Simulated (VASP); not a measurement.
# MnSe (I-4m2) in VASP: single point with r2SCAN

Aim: the single point of MnSe with r2SCAN.

Everything below comes from runs of VASP 6.6.1. Logs are shortened: lines on timing, memory, paths and dates and some standing lists are left out, and cuts for length are marked.

## Step 1: The cell of the first run

Symmetry: I-4m2, No. 119, tetragonal system. Conventional cell: a = 4.115 Å, b = 4.115 Å, c = 6.169 Å, α = 90.00°, β = 90.00°, γ = 90.00°. Within 3.4 Å of Mn (site symmetry -4m2) lie 4 Se at 2.57 Å. Se (site symmetry -4m2) has 4 Mn at 2.57 Å within 3.4 Å.

## Step 2: Single point, r2SCAN, collinear spin, ferromagnetic start (strain +0.0600 x Voigt [0, 0, 1, 0, 0, 0])

The input, POSCAR:

```
MnSe
1.0
    0.0000000000      2.9100000000      3.0846000000
    2.9100000000      0.0000000000      3.0846000000
    2.9100000000      2.9100000000      0.0000000000
Mn Se
1 1
Direct
    0.0000000000      0.0000000000      0.0000000000
    0.7500000000      0.7500000000      0.7500000000
```

The input, INCAR.step1:

```
  PREC = Accurate
  ENCUT = 520
  ISMEAR = 0
  SIGMA = 0.05
  LREAL = F
  LASPH = T
  NELM = 150
  ISPIN = 2
  MAGMOM = 4.8 0
  LMAXMIX = 4
  NBANDS = 20
  GGA = PE
  ALGO = Normal
  EDIFF = 1E-4
  LWAVE = T
  LCHARG = F
```

The input, INCAR.step2:

```
  PREC = Accurate
  ENCUT = 520
  EDIFF = 1E-7
  ISMEAR = 0
  SIGMA = 0.05
  LREAL = F
  LASPH = T
  NELM = 150
  ALGO = Normal
  ISIF = 2
  LWAVE = F
  LCHARG = F
  ISPIN = 2
  MAGMOM = 4.8 0
  LORBIT = 11
  LMAXMIX = 4
  METAGGA = R2SCAN
  LMIXTAU = T
  NBANDS = 20
  ISTART = 1
```

The input, KPOINTS:

```
regular mesh
0
Gamma
  10 10 10
```

Potentials or basis: VASP PAW PBE potentials, release 64 (Mn_pv, Se).

Started as:

```sh
$ cat potpaw_PBE.64/Mn_pv/POTCAR potpaw_PBE.64/Se/POTCAR > POTCAR
$ cp INCAR.step1 INCAR
$ mpirun -np 1 vasp_std > vasp.out
$ cp INCAR.step2 INCAR
$ mpirun -np 1 vasp_std > vasp.out
```

OUTCAR:

```text
PREC = Accurate
   ENCUT = 520
   EDIFF = 1E-7
   ISMEAR = 0
   LREAL = F
   LASPH = T
   NELM = 150
   ISIF = 2
   ISPIN = 2
   LORBIT = 11
   METAGGA = R2SCAN
   ISTART = 1

 ion  position               nearest neighbor table
   1  0.000  0.000  0.000-   2 2.57   2 2.57   2 2.57   2 2.57
   2  0.750  0.750  0.750-   1 2.57   1 2.57   1 2.57   1 2.57

  LATTYP: Found a body centered tetragonal cell.
 ALAT       =     4.1153614665
 C/A-ratio  =     1.4990663761

  Lattice vectors:

 A1 = (  -2.9100000000,   0.0000000000,   3.0846000000)
 A2 = (   2.9100000000,   0.0000000000,   3.0846000000)
 A3 = (   0.0000000000,   2.9100000000,  -3.0846000000)

Analysis of symmetry for initial positions (statically):
=====================================================================
 Subroutine PRICEL returns:
 Original cell was already a primitive cell.

 Routine SETGRP: Setting up the symmetry group for a
 body centered tetragonal supercell.

 Subroutine GETGRP returns: Found  8 space group operations
 (whereof  8 operations were pure point group operations)
 out of a pool of 16 trial point group operations.

The static configuration has the point symmetry D_2d.

Analysis of symmetry for dynamics (positions and initial velocities):
=====================================================================
 Subroutine PRICEL returns:
 Original cell was already a primitive cell.

 Routine SETGRP: Setting up the symmetry group for a
 body centered tetragonal supercell.

 Subroutine GETGRP returns: Found  8 space group operations
 (whereof  8 operations were pure point group operations)
 out of a pool of 16 trial point group operations.

The dynamic configuration has the point symmetry D_2d.

Analysis of structural, dynamic, and magnetic symmetry:
=====================================================================
 Subroutine PRICEL returns:
 Original cell was already a primitive cell.

 Routine SETGRP: Setting up the symmetry group for a
 body centered tetragonal supercell.

 Subroutine GETGRP returns: Found  8 space group operations
 (whereof  8 operations were pure point group operations)
 out of a pool of 16 trial point group operations.

The overall configuration has the point symmetry D_2d.

 Subroutine INISYM returns: Found  8 space group operations
 (whereof  8 operations are pure point group operations),
 and found     1 'primitive' translations

[... 115 lines left out ...]
  volume/ion in A,a.u.               =      26.12       176.27
  Fermi-wavevector in a.u.,A,eV,Ry     =   1.168569  2.208276 18.579489  1.365554
  Thomas-Fermi vector in A             =   2.305054
   LORBIT       =     11    0 simple, 1 ext, 2 COOP (PROOUT), +10 PAW based schemes
   METAGGA = R2SCAN    functional components
   LHFCALC =     F    Hartree Fock is set to
   AEXX    =    0.0000 exact exchange contribution
   IVDW    =     0    specifies the selected vdW correction
   LEPSILON=     F    determine dielectric tensor
   LRPA    =     F    only Hartree local field effects (RPA)
 spin polarized calculation
 Gauss-broadening in eV      SIGMA  =   0.05
  energy-cutoff  :      520.00
  volume of cell :       52.24
 maximum number of plane-waves:      1436
   NGX = 15   NGY = 15   NGZ = 15

 number of electron      18.9999990 magnetization       5.0000002

 Free energy of the ion-electron system (eV)
  ---------------------------------------------------
  ext. energy  EPLUGINS =         0.00000000
  ---------------------------------------------------
  free energy    TOTEN  =       -30.87692001 eV

  energy without entropy =      -30.87692001  energy(sigma->0) =      -30.87692001

 E-fermi :   3.4649     XC(G=0):  -9.3716

 val. band max:        3.1601892132   @ k =   0.0000   0.0000   0.0000
 cond. band min:       3.9145240873   @ k =   0.5000   0.5000   0.0000
 fundamental gap:      0.7543348740
 Fermi energy:         3.4649095149

 spin component 1

 k-point     1 :       0.0000    0.0000    0.0000
  band No.  band energies     occupation
      1     -50.1359      1.00000
      2     -50.1359      1.00000
      3     -50.1103      1.00000
      4     -10.9598      1.00000
      5      -1.8267      1.00000
      6      -1.7548      1.00000
[... 541 lines left out ...]
     19      17.0798      0.00000
     20      17.9737      0.00000

 [... further k-points ...]

 spin component 2

 k-point     1 :       0.0000    0.0000    0.0000
  band No.  band energies     occupation
      1     -43.9114      1.00000
      2     -43.9114      1.00000
      3     -43.8926      1.00000
      4     -10.7464      1.00000
      5       0.3233      1.00000
      6       0.4617      1.00000
[... 541 lines left out ...]
     19      18.1472      0.00000
     20      18.9073      0.00000

 [... further k-points ...]

------------------------ aborting loop because EDIFF is reached ----------------------------------------

  FORCE on cell =-STRESS in cart. coord.  units (eV):
  Direction    XX          YY          ZZ          XY          YZ          ZX
  --------------------------------------------------------------------------------------
  -------------------------------------------------------------------------------------
  Total        0.0208236      0.0208236     -0.3676030      0.0000000      0.0000000      0.0000000
  in kB        0.6386341      0.6386341    -11.2739170      0.0000000      0.0000000      0.0000000
  external PRESSURE =      -3.3322163 kB  Pullay stress =       0.0000000 kB

 VOLUME and BASIS-vectors are now :
 -----------------------------------------------------------------------------
  energy-cutoff  :      520.00
  volume of cell :       52.24
      direct lattice vectors                 reciprocal lattice vectors
     0.000000000  2.910000000  3.084600000    -0.171821306  0.171821306  0.162095572
     2.910000000  0.000000000  3.084600000     0.171821306 -0.171821306  0.162095572
     2.910000000  2.910000000  0.000000000     0.171821306  0.171821306 -0.162095572

 POSITION                                       TOTAL-FORCE (eV/Angst)
 -----------------------------------------------------------------------------------
      0.00000      0.00000      0.00000         0.000000      0.000000      0.000000
      4.36500      4.36500      4.62690        -0.000000     -0.000000     -0.000000
 -----------------------------------------------------------------------------------
    total drift:                               -0.000006     -0.000006     -0.000001

  FREE ENERGIE OF THE ION-ELECTRON SYSTEM (eV)
  ---------------------------------------------------
  free  energy   TOTEN  =       -30.8769200073 eV

  energy  without entropy=      -30.8769200073  energy(sigma->0) =      -30.87692001

 total charge

# of ion       s       p       d       tot
------------------------------------------
    1        0.266   6.184   4.860  11.310
    2        1.427   2.511   0.023   3.961
--------------------------------------------------
tot          1.693   8.695   4.883  15.271

 magnetization (x)

# of ion       s       p       d       tot
------------------------------------------
    1        0.054   0.058   4.382   4.495
    2        0.012   0.035   0.016   0.062
--------------------------------------------------
tot          0.066   0.093   4.398   4.557
```

OSZICAR.step1:

```text
N       E                     dE             d eps       ncg     rms          rms(c)
DAV:   1     0.142487268147E+03    0.14249E+03   -0.10058E+04  8472   0.895E+02
DAV:   2    -0.656384498592E+01   -0.14905E+03   -0.14039E+03  8520   0.257E+02
DAV:   3    -0.140975888376E+02   -0.75337E+01   -0.74577E+01  9560   0.634E+01
DAV:   4    -0.141874322315E+02   -0.89843E-01   -0.89810E-01  9144   0.712E+00
DAV:   5    -0.141887820306E+02   -0.13498E-02   -0.13498E-02  9284   0.898E-01    0.870E+00
DAV:   6    -0.131246080966E+02    0.10642E+01   -0.41112E+00  9040   0.236E+01    0.809E+00
DAV:   7    -0.131793686963E+02   -0.54761E-01   -0.54342E-01  8896   0.716E+00    0.489E+00
DAV:   8    -0.131896740553E+02   -0.10305E-01   -0.33446E-02  9196   0.157E+00    0.239E+00
DAV:   9    -0.131876034051E+02    0.20707E-02   -0.10044E-02  8456   0.921E-01    0.235E-01
DAV:  10    -0.131881289707E+02   -0.52557E-03   -0.19092E-03  8844   0.293E-01    0.140E-01
DAV:  11    -0.131883487333E+02   -0.21976E-03   -0.21869E-04  9120   0.108E-01    0.694E-02
DAV:  12    -0.131884298122E+02   -0.81079E-04   -0.87342E-05  7708   0.613E-02
   1 F= -.13188430E+02 E0= -.13188241E+02  d E =-.378359E-03  mag=     4.9895
```

Wall time 5.7 min (1 thread of Intel Xeon Platinum 8488C (Sapphire Rapids), shared host); peak memory 0.33 GiB.

What came out:

```yaml
Free_energy: -30.8769 eV
Pressure: -0.3 GPa
Band_gap_on_the_k_mesh: 0.75 eV (least direct gap 0.81 eV)
Net_moment: 5.00 μB per cell
Site_moments: Mn +4.50; Se +0.06 μB
Valence_electrons_inside_the_program's_atomic_spheres: Mn 11.31; Se 3.96
```

Caveat: the cell differs from its parent crystal (strain +0.0600 x Voigt [0, 0, 1, 0, 0, 0]); the PAW data sets were made with another functional, which shifts forces and pressure a little; a cell with one magnetic atom can't hold antiferromagnetic order, which such compounds often take. A k mesh can miss the band edges.
